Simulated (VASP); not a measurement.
# Li3ClO (Pm-3m) in VASP: single point with PBEsol

Aim: the single point of Li3ClO with PBEsol.

Everything below comes from runs of VASP 6.6.1. Logs are shortened: lines on timing, memory, paths and dates and some standing lists are left out, and cuts for length are marked.

## Step 1: The cell of the first run

The structure is cubic, space group Pm-3m (No. 221). Conventional cell: a = 3.908 Å, b = 3.908 Å, c = 3.908 Å, α = 90.00°, β = 90.00°, γ = 90.00°. Li (site symmetry 4/mmm) has 2 O at 1.95 Å within 2.6 Å. Within 3.6 Å of Cl (site symmetry m-3m) lie 12 Li at 2.76 Å and 8 O at 3.38 Å. O (site symmetry m-3m) has 6 Li at 1.95 Å within 2.6 Å.

## Step 2: Single point, PBEsol

INCAR reads:

```
PREC = Accurate
ENCUT = 750
EDIFF = 1E-6
ISMEAR = 0
SIGMA = 0.02
LREAL = F
LASPH = T
NELM = 120
ALGO = Normal
ISIF = 2
LWAVE = F
LCHARG = T
GGA = PS
LELF = T
LVHAR = T
NBANDS = 19
GGA_COMPAT = F
```

KPOINTS reads:

```
Automatic mesh
0
Gamma
  6 6 6
```

POSCAR reads:

```
Li3ClO
1.0
    3.9083400000      0.0000000000      0.0000000000
    0.0000000000      3.9083400000      0.0000000000
    0.0000000000      0.0000000000      3.9083400000
Li Cl O
3 1 1
Direct
    0.0000000000      0.5000000000      0.5000000000
    0.5000000000      0.0000000000      0.5000000000
    0.5000000000      0.5000000000      0.0000000000
    0.0000000000      0.0000000000      0.0000000000
    0.5000000000      0.5000000000      0.5000000000
```

Potentials or basis: VASP PAW PBE potentials, release 64 (Li_sv, Cl, O).

Started as:

```console
$ cat potpaw_PBE.64/Li_sv/POTCAR potpaw_PBE.64/Cl/POTCAR potpaw_PBE.64/O/POTCAR > POTCAR
$ mpirun -np 1 vasp_std > vasp.out
```

OUTCAR:

```text
PREC = Accurate
   ENCUT = 750
   EDIFF = 1E-6
   ISMEAR = 0
   LREAL = F
   LASPH = T
   NELM = 120
   ISIF = 2
   GGA = PS

 ion  position               nearest neighbor table
   1  0.000  0.500  0.500-   5 1.95   5 1.95
   2  0.500  0.000  0.500-   5 1.95   5 1.95
   3  0.500  0.500  0.000-   5 1.95   5 1.95
   4  0.000  0.000  0.000-
   5  0.500  0.500  0.500-   1 1.95   2 1.95   3 1.95   3 1.95   2 1.95   1 1.95

  LATTYP: Found a simple cubic cell.
 ALAT       =     3.9083400000

  Lattice vectors:

 A1 = (   3.9083400000,   0.0000000000,   0.0000000000)
 A2 = (   0.0000000000,   3.9083400000,   0.0000000000)
 A3 = (   0.0000000000,   0.0000000000,   3.9083400000)

Analysis of symmetry for initial positions (statically):
=====================================================================
 Subroutine PRICEL returns:
 Original cell was already a primitive cell.

 Routine SETGRP: Setting up the symmetry group for a
 simple cubic supercell.

 Subroutine GETGRP returns: Found 48 space group operations
 (whereof 48 operations were pure point group operations)
 out of a pool of 48 trial point group operations.

The static configuration has the point symmetry O_h .

Analysis of symmetry for dynamics (positions and initial velocities):
=====================================================================
 Subroutine PRICEL returns:
 Original cell was already a primitive cell.

 Routine SETGRP: Setting up the symmetry group for a
 simple cubic supercell.

 Subroutine GETGRP returns: Found 48 space group operations
 (whereof 48 operations were pure point group operations)
 out of a pool of 48 trial point group operations.

The dynamic configuration has the point symmetry O_h .

 Subroutine INISYM returns: Found 48 space group operations
 (whereof 48 operations are pure point group operations),
 and found     1 'primitive' translations

----------------------------------------------------------------------------------------

                                     Primitive cell

  volume of cell :      59.7004

  direct lattice vectors                    reciprocal lattice vectors
     3.908340000  0.000000000  0.000000000     0.255863103  0.000000000  0.000000000
     0.000000000  3.908340000  0.000000000     0.000000000  0.255863103  0.000000000
[... 86 lines left out ...]
   EDIFF  = 0.1E-05   stopping-criterion for ELM
   LREAL  =      F    real-space projection
   EDIFFG = 0.1E-04   stopping-criterion for IOM
   NSW    =      0    number of steps for IOM
   IBRION =     -1    ionic relax: 0-MD 1-quasi-New 2-CG
   NFREE  =      0    steps in history (QN), initial steepest desc. (CG)
   ISIF   =      2    stress and relaxation
   ISYM   =      2    0-nonsym 1-usesym 2-fastsym
   POTIM  = 0.5000    time-step for ionic-motion
   TEBEG  =    0.0;   TEEND  =   0.0 temperature during run
   PSTRESS=    0.0 pullay stress
   NELECT =      22.0000    total number of electrons
   NUPDOWN=      -1.0000    fix difference up-down
   EMIN   =  10.00;   EMAX   =-10.00  energy-range for DOS
   EFERMI =   0.00;   METHOD = LEGACY
   ISMEAR =     0;   SIGMA  =   0.02  broadening in eV -4-tet -1-fermi 0-gaus
   EFERMI_NEDOS =   21; number of points for ismear=-14 and -15
   IALGO  =     38    algorithm
   IMIX   =      4    mixing-type and parameters
     AMIX     =   0.40;   BMIX     =  1.00
     AMIX_MAG =   1.60;   BMIX_MAG =  1.00
  volume/ion in A,a.u.               =      11.94        80.58
  Fermi-wavevector in a.u.,A,eV,Ry     =   1.173699  2.217969 18.742968  1.377569
  Thomas-Fermi vector in A             =   2.310108
   LORBIT       =      0    0 simple, 1 ext, 2 COOP (PROOUT), +10 PAW based schemes
   GGA     = PS    functional components
   LHFCALC =     F    Hartree Fock is set to
   AEXX    =    0.0000 exact exchange contribution
   IVDW    =     0    specifies the selected vdW correction
   LEPSILON=     F    determine dielectric tensor
   LRPA    =     F    only Hartree local field effects (RPA)
 non-spin polarized calculation
 Gauss-broadening in eV      SIGMA  =   0.02
  energy-cutoff  :      750.00
  volume of cell :       59.70
 maximum number of plane-waves:      2803
 NGX is ok and might be reduce to    36
   NGX = 17   NGY = 17   NGZ = 17

 number of electron      22.0000009 magnetization

 Free energy of the ion-electron system (eV)
  ---------------------------------------------------
  ext. energy  EPLUGINS =         0.00000000
  ---------------------------------------------------
  free energy    TOTEN  =       -22.30792050 eV

  energy without entropy =      -22.30792050  energy(sigma->0) =      -22.30792050

 E-fermi :   1.7741     XC(G=0):  -9.2681

 val. band max:        1.6174348074   @ k =   0.5000   0.5000   0.0000
 cond. band min:       6.2240282480   @ k =   0.0000   0.0000   0.0000
 fundamental gap:      4.6065934406
 Fermi energy:         1.7741241416

 k-point     1 :       0.0000    0.0000    0.0000
  band No.  band energies     occupation
      1     -41.2073      2.00000
      2     -41.1380      2.00000
      3     -41.1380      2.00000
      4     -13.4101      2.00000
      5     -12.5373      2.00000
      6      -1.3543      2.00000
[... 417 lines left out ...]
      6      -1.9638      2.00000
[... 11 lines left out ...]
     18      12.3736      0.00000
     19      16.9346      0.00000

------------------------ aborting loop because EDIFF is reached ----------------------------------------

  FORCE on cell =-STRESS in cart. coord.  units (eV):
  Direction    XX          YY          ZZ          XY          YZ          ZX
  --------------------------------------------------------------------------------------
  -------------------------------------------------------------------------------------
  Total       -1.0095754     -1.0095754     -1.0095754      0.0000000     -0.0000000     -0.0000000
  in kB      -27.0939505    -27.0939505    -27.0939505      0.0000000     -0.0000000     -0.0000000
  external PRESSURE =     -27.0939505 kB  Pullay stress =       0.0000000 kB

 VOLUME and BASIS-vectors are now :
 -----------------------------------------------------------------------------
  energy-cutoff  :      750.00
  volume of cell :       59.70
      direct lattice vectors                 reciprocal lattice vectors
     3.908340000  0.000000000  0.000000000     0.255863103  0.000000000  0.000000000
     0.000000000  3.908340000  0.000000000     0.000000000  0.255863103  0.000000000
     0.000000000  0.000000000  3.908340000     0.000000000  0.000000000  0.255863103

 POSITION                                       TOTAL-FORCE (eV/Angst)
 -----------------------------------------------------------------------------------
      0.00000      1.95417      1.95417         0.000000      0.000000      0.000000
      1.95417      0.00000      1.95417         0.000000      0.000000      0.000000
      1.95417      1.95417      0.00000         0.000000      0.000000      0.000000
      0.00000      0.00000      0.00000         0.000000      0.000000      0.000000
      1.95417      1.95417      1.95417         0.000000      0.000000      0.000000
 -----------------------------------------------------------------------------------
    total drift:                                0.000000      0.000000      0.000000

  FREE ENERGIE OF THE ION-ELECTRON SYSTEM (eV)
  ---------------------------------------------------
  free  energy   TOTEN  =       -22.3079204971 eV

  energy  without entropy=      -22.3079204971  energy(sigma->0) =      -22.30792050
```

stdout:

```text
POSCAR found type information on POSCAR LiClO
 POSCAR found :  3 types and       5 ions
 scaLAPACK will be used
 -----------------------------------------------------------------------------
|                                                                             |
|                                                                             |
|     You enforced a specific xc type in the INCAR file but a different       |
|     I HOPE YOU KNOW WHAT YOU ARE DOING!                                     |
|                                                                             |
 -----------------------------------------------------------------------------

 LDA part: xc-table for (Slater+PW92), standard interpolation
 POSCAR, INCAR and KPOINTS ok, starting setup
 FFT: planning ... GRIDC
 FFT: planning ... GRID_SOFT
 FFT: planning ... GRID
 WAVECAR not read
 entering main loop
```

It took 38 s on 1 thread of Intel Xeon 8481C, shared host; peak memory 0.21 GiB.

Results:

* Free energy: -22.3079 eV
* Pressure: -2.7 GPa
* Band gap on the k mesh: 4.61 eV (least direct gap 4.71 eV)

Caveat: the PAW data sets were made with another functional, which shifts forces and pressure a little. A k mesh can miss the band edges.
